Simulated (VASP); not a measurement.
# VPt (P4/mmm) in VASP: single point with r2SCAN

Aim: the single point of VPt with r2SCAN.

Everything below comes from runs of VASP 6.6.1. Logs are shortened: lines on timing, memory, paths and dates and some standing lists are left out, and cuts for length are marked.

**1. The cell of the first run**

Symmetry: P4/mmm, No. 123, tetragonal system. The conventional cell has a = 2.686 Å, b = 2.686 Å, c = 3.893 Å, α = 90.00°, β = 90.00°, γ = 90.00°. V (site symmetry 4/mmm) has 4 V at 2.69 Å and 8 Pt at 2.72 Å within 3.5 Å. Within 3.5 Å of Pt (site symmetry 4/mmm) lie 4 Pt at 2.69 Å and 8 V at 2.72 Å.

**2. Single point, r2SCAN**

File POSCAR:

```
VPt
1.0
    2.6862748817      0.0000000000      0.0000000000
    0.0000000000      2.6862748817      0.0000000000
    0.0000000000      0.0000000000      3.8925750200
V Pt
1 1
Direct
    0.5000000000      0.5000000000      0.5000000000
    0.0000000000      0.0000000000      0.0000000000
```

File INCAR.step1:

```
ALGO = Normal
EDIFF = 1E-4
ENCUT = 520
GGA = PE
ISMEAR = -1
LASPH = True
LCHARG = False
LREAL = False
LWAVE = True
NBANDS = 18
NELM = 100
PREC = Accurate
SIGMA = 0.05
```

File INCAR.step2:

```
ALGO = Normal
EDIFF = 1E-6
ENCUT = 520
ISIF = 2
ISMEAR = -1
ISTART = 1
LASPH = True
LCHARG = False
LMIXTAU = True
LREAL = False
LWAVE = False
METAGGA = R2SCAN
NBANDS = 18
NELM = 100
PREC = Accurate
SIGMA = 0.05
```

File KPOINTS:

```
k-points
0
Gamma
  15 15 11
```

Potentials or basis: VASP PAW PBE potentials, release 64 (V_sv, Pt).

The run is started by

```
$ cat potpaw_PBE.64/V_sv/POTCAR potpaw_PBE.64/Pt/POTCAR > POTCAR
$ cp INCAR.step1 INCAR
$ mpirun -np 1 vasp_std > vasp.out
$ cp INCAR.step2 INCAR
$ mpirun -np 1 vasp_std > vasp.out
```

OUTCAR:

```text
EDIFF = 1E-6
   ENCUT = 520
   ISIF = 2
   ISMEAR = -1
   ISTART = 1
   LASPH = True
   LREAL = False
   METAGGA = R2SCAN
   NELM = 100
   PREC = Accurate

 ion  position               nearest neighbor table
   1  0.500  0.500  0.500-   2 2.72   2 2.72   2 2.72   2 2.72   2 2.72   2 2.72   2 2.72   2 2.72

   2  0.000  0.000  0.000-   1 2.72   1 2.72   1 2.72   1 2.72   1 2.72   1 2.72   1 2.72   1 2.72

  LATTYP: Found a simple tetragonal cell.
 ALAT       =     2.6862748817
 C/A-ratio  =     1.4490605733

  Lattice vectors:

 A1 = (   2.6862748817,   0.0000000000,   0.0000000000)
 A2 = (   0.0000000000,   2.6862748817,   0.0000000000)
 A3 = (   0.0000000000,   0.0000000000,   3.8925750200)

Analysis of symmetry for initial positions (statically):
=====================================================================
 Subroutine PRICEL returns:
 Original cell was already a primitive cell.

 Routine SETGRP: Setting up the symmetry group for a
 simple tetragonal supercell.

 Subroutine GETGRP returns: Found 16 space group operations
 (whereof 16 operations were pure point group operations)
 out of a pool of 16 trial point group operations.

The static configuration has the point symmetry D_4h.

Analysis of symmetry for dynamics (positions and initial velocities):
=====================================================================
 Subroutine PRICEL returns:
 Original cell was already a primitive cell.

 Routine SETGRP: Setting up the symmetry group for a
 simple tetragonal supercell.

 Subroutine GETGRP returns: Found 16 space group operations
 (whereof 16 operations were pure point group operations)
 out of a pool of 16 trial point group operations.

The dynamic configuration has the point symmetry D_4h.

 Subroutine INISYM returns: Found 16 space group operations
 (whereof 16 operations are pure point group operations),
 and found     1 'primitive' translations

----------------------------------------------------------------------------------------

                                     Primitive cell

  volume of cell :      28.0891

  direct lattice vectors                    reciprocal lattice vectors
     2.686274882  0.000000000  0.000000000     0.372262722  0.000000000  0.000000000
     0.000000000  2.686274882  0.000000000     0.000000000  0.372262722  0.000000000
     0.000000000  0.000000000  3.892575020     0.000000000  0.000000000  0.256899352

  length of vectors
     2.686274882  2.686274882  3.892575020     0.372262722  0.372262722  0.256899352

  position of ions in fractional coordinates (direct lattice)
     0.500000000  0.500000000  0.500000000
     0.000000000  0.000000000  0.000000000

  ion indices of the primitive-cell ions
   primitive index   ion index
                 1           1
                 2           2

----------------------------------------------------------------------------------------

 KPOINTS: k-points

Automatic generation of k-mesh.
 Grid dimensions read from file:
 generate k-points for:   15   15   11

 Generating k-lattice:

  Cartesian coordinates                     Fractional coordinates (reciprocal lattice)
     0.024817515  0.000000000  0.000000000     0.066666667  0.000000000  0.000000000
     0.000000000  0.024817515  0.000000000     0.000000000  0.066666667  0.000000000
     0.000000000  0.000000000  0.023354487     0.000000000  0.000000000  0.090909091

  Length of vectors
     0.024817515  0.024817515  0.023354487

  Shift w.r.t. Gamma in fractional coordinates (k-lattice)
     0.000000000  0.000000000  0.000000000

 Subroutine IBZKPT returns following result:
 ===========================================

 Found    216 irreducible k-points:

 Following reciprocal coordinates:
            Coordinates               Weight
  0.000000  0.000000  0.000000      1.000000
  0.066667  0.000000  0.000000      4.000000
  0.133333  0.000000  0.000000      4.000000
  0.200000  0.000000  0.000000      4.000000
  0.266667  0.000000  0.000000      4.000000
  0.333333  0.000000  0.000000      4.000000
[... 16 lines left out ...]
  0.266667  0.200000  0.000000      8.000000
  0.333333  0.200000  0.000000      8.000000
 [... further k-points ...]
   k-points           NKPTS =    216   k-points in BZ     NKDIM =    216   number of bands    NBANDS=     18
   number of dos      NEDOS =    301   number of ions     NIONS =      2
   total plane-waves  NPLWV =  12000
   dimension x,y,z NGX =    20 NGY =   20 NGZ =   30
   dimension x,y,z NGXF=    40 NGYF=   40 NGZF=   60
   ions per type =               1   1
   NGX,Y,Z   is equivalent  to a cutoff of  12.38, 12.38, 12.81 a.u.
   NGXF,Y,Z  is equivalent  to a cutoff of  24.75, 24.75, 25.63 a.u.
 SYSTEM =  unknown system
   PREC   = accura    normal or accurate (medium, high low for compatibility)
   ISTART =      1    job   : 0-new  1-cont  2-samecut
   ICHARG =      0    charge: 1-file 2-atom 10-const
   ISPIN  =      1    spin polarized calculation?
   LNONCOLLINEAR =      F non collinear calculations
   LSORBIT =      F    spin-orbit coupling
   LASPH  =      T    aspherical Exc in radial PAW
   ENCUT  =  520.0 eV  38.22 Ry    6.18 a.u.   4.99  4.99  7.24*2*pi/ulx,y,z
   NELM   =    100;   NELMIN=  2; NELMDL=  0     # of ELM steps
   EDIFF  = 0.1E-05   stopping-criterion for ELM
   LREAL  =      F    real-space projection
   EDIFFG = 0.1E-04   stopping-criterion for IOM
   NSW    =      0    number of steps for IOM
   IBRION =     -1    ionic relax: 0-MD 1-quasi-New 2-CG
   NFREE  =      0    steps in history (QN), initial steepest desc. (CG)
   ISIF   =      2    stress and relaxation
   ISYM   =      2    0-nonsym 1-usesym 2-fastsym
   POTIM  = 0.5000    time-step for ionic-motion
   TEBEG  =    0.0;   TEEND  =   0.0 temperature during run
   PSTRESS=    0.0 pullay stress
   NELECT =      23.0000    total number of electrons
   NUPDOWN=      -1.0000    fix difference up-down
   EMIN   =  10.00;   EMAX   =-10.00  energy-range for DOS
   EFERMI =   0.00;   METHOD = LEGACY
   ISMEAR =    -1;   SIGMA  =   0.05  broadening in eV -4-tet -1-fermi 0-gaus
   EFERMI_NEDOS =   21; number of points for ismear=-14 and -15
   IALGO  =     38    algorithm
   IMIX   =      4    mixing-type and parameters
     AMIX     =   0.40;   BMIX     =  1.00
     AMIX_MAG =   1.60;   BMIX_MAG =  1.00
  volume/ion in A,a.u.               =      14.04        94.78
  Fermi-wavevector in a.u.,A,eV,Ry     =   1.531575  2.894256 31.915467  2.345721
  Thomas-Fermi vector in A             =   2.638900
   LORBIT       =      0    0 simple, 1 ext, 2 COOP (PROOUT), +10 PAW based schemes
   METAGGA = R2SCAN    functional components
   LHFCALC =     F    Hartree Fock is set to
   AEXX    =    0.0000 exact exchange contribution
   IVDW    =     0    specifies the selected vdW correction
   LEPSILON=     F    determine dielectric tensor
   LRPA    =     F    only Hartree local field effects (RPA)
 non-spin polarized calculation
  energy-cutoff  :      520.00
  volume of cell :       28.09
 maximum number of plane-waves:       772
 NGX is ok and might be reduce to    20
   NGX =  9   NGY =  9   NGZ = 15

 number of electron      22.9999994 magnetization

 Free energy of the ion-electron system (eV)
  ---------------------------------------------------
  ext. energy  EPLUGINS =         0.00000000
  ---------------------------------------------------
  free energy    TOTEN  =       -66.87039467 eV

  energy without entropy =      -66.85713385  energy(sigma->0) =      -66.86376426

 E-fermi :  11.2672     XC(G=0): -14.5201

 val. band max:       11.2658767620   @ k =   0.2667   0.2000   0.3636
 cond. band min:      11.2690541167   @ k =   0.4000   0.2000   0.2727
 fundamental gap:      0.0031773546
 Fermi energy:        11.2671921950

 k-point     1 :       0.0000    0.0000    0.0000
  band No.  band energies     occupation
      1     -55.8737      2.00000
      2     -28.7477      2.00000
      3     -28.2412      2.00000
      4     -28.2412      2.00000
      5       1.2583      2.00000
      6       4.3614      2.00000
[... 10 lines left out ...]
     17      22.1500      0.00000
     18      24.4994      0.00000

 k-point     2 :       0.0667    0.0000    0.0000
  band No.  band energies     occupation
      1     -55.8711      2.00000
      2     -28.7458      2.00000
      3     -28.2624      2.00000
      4     -28.2395      2.00000
      5       1.3915      2.00000
      6       4.4360      2.00000
[... 10 lines left out ...]
     17      22.0792      0.00000
     18      23.9174      0.00000

 k-point     3 :       0.1333    0.0000    0.0000
  band No.  band energies     occupation
      1     -55.8638      2.00000
      2     -28.7404      2.00000
      3     -28.3221      2.00000
      4     -28.2347      2.00000
      5       1.7737      2.00000
      6       4.6012      2.00000
[... 10 lines left out ...]
     17      21.7036      0.00000
     18      22.7803      0.00000

 k-point     4 :       0.2000    0.0000    0.0000
  band No.  band energies     occupation
      1     -55.8529      2.00000
      2     -28.7324      2.00000
      3     -28.4094      2.00000
      4     -28.2275      2.00000
      5       2.3520      2.00000
      6       4.8402      2.00000
[... 375 lines left out ...]
      4     -28.3845      2.00000
      5       3.4162      2.00000
      6       5.5748      2.00000
[... 10 lines left out ...]
     17      21.4170      0.00000
     18      21.7875      0.00000

 k-point    23 :       0.2667    0.2000    0.0000
  band No.  band energies     occupation
      1     -55.8202      2.00000
      2     -28.7057      2.00000
      3     -28.4896      2.00000
      4     -28.3809      2.00000
      5       4.0305      2.00000
      6       5.7676      2.00000
[... 10 lines left out ...]
     17      20.1106      0.00000
     18      21.7419      0.00000

 k-point    24 :       0.3333    0.2000    0.0000
  band No.  band energies     occupation
      1     -55.8084      2.00000
      2     -28.6961      2.00000
      3     -28.5812      2.00000
      4     -28.3713      2.00000
      5       4.6034      2.00000
      6       5.9027      2.00000
[... 10 lines left out ...]
     17      20.8943      0.00000
     18      21.9402      0.00000

 [... further k-points ...]
[... 5 lines left out ...]
  --------------------------------------------------------------------------------------
  -------------------------------------------------------------------------------------
  Total       -0.0095658     -0.0095658     -0.0436585      0.0000000     -0.0000000      0.0000000
  in kB       -0.5456255     -0.5456255     -2.4902426      0.0000000     -0.0000000      0.0000000
  external PRESSURE =      -1.1938312 kB  Pullay stress =       0.0000000 kB

 VOLUME and BASIS-vectors are now :
 -----------------------------------------------------------------------------
  energy-cutoff  :      520.00
  volume of cell :       28.09
      direct lattice vectors                 reciprocal lattice vectors
     2.686274882  0.000000000  0.000000000     0.372262722  0.000000000  0.000000000
     0.000000000  2.686274882  0.000000000     0.000000000  0.372262722  0.000000000
     0.000000000  0.000000000  3.892575020     0.000000000  0.000000000  0.256899352

 POSITION                                       TOTAL-FORCE (eV/Angst)
 -----------------------------------------------------------------------------------
      1.34314      1.34314      1.94629         0.000000      0.000000      0.000000
      0.00000      0.00000      0.00000         0.000000      0.000000      0.000000
 -----------------------------------------------------------------------------------
    total drift:                               -0.000000      0.000000      0.000000

  FREE ENERGIE OF THE ION-ELECTRON SYSTEM (eV)
  ---------------------------------------------------
  free  energy   TOTEN  =       -66.8703946710 eV

  energy  without entropy=      -66.8571338505  energy(sigma->0) =      -66.86376426
```

It took 4 min on 1 thread of Intel Xeon Platinum 8259CL at 2.50GHz (Skylake/Cascade Lake), shared host; peak memory 0.23 GiB.

What came out:

```
Free energy            : -66.8704 eV
Pressure               : -0.1 GPa
Band gap on the k mesh : zero (an odd number of electrons rules out a gap without spin polarisation)
```

Stress tensor (GPa, compression positive):
```
-0.05  0.00  0.00
 0.00 -0.05  0.00
 0.00  0.00 -0.25
```

Caveat: the PAW data sets were made with another functional, which shifts forces and pressure a little; spin-orbit coupling is left out, which moves the levels of the heavy elements.
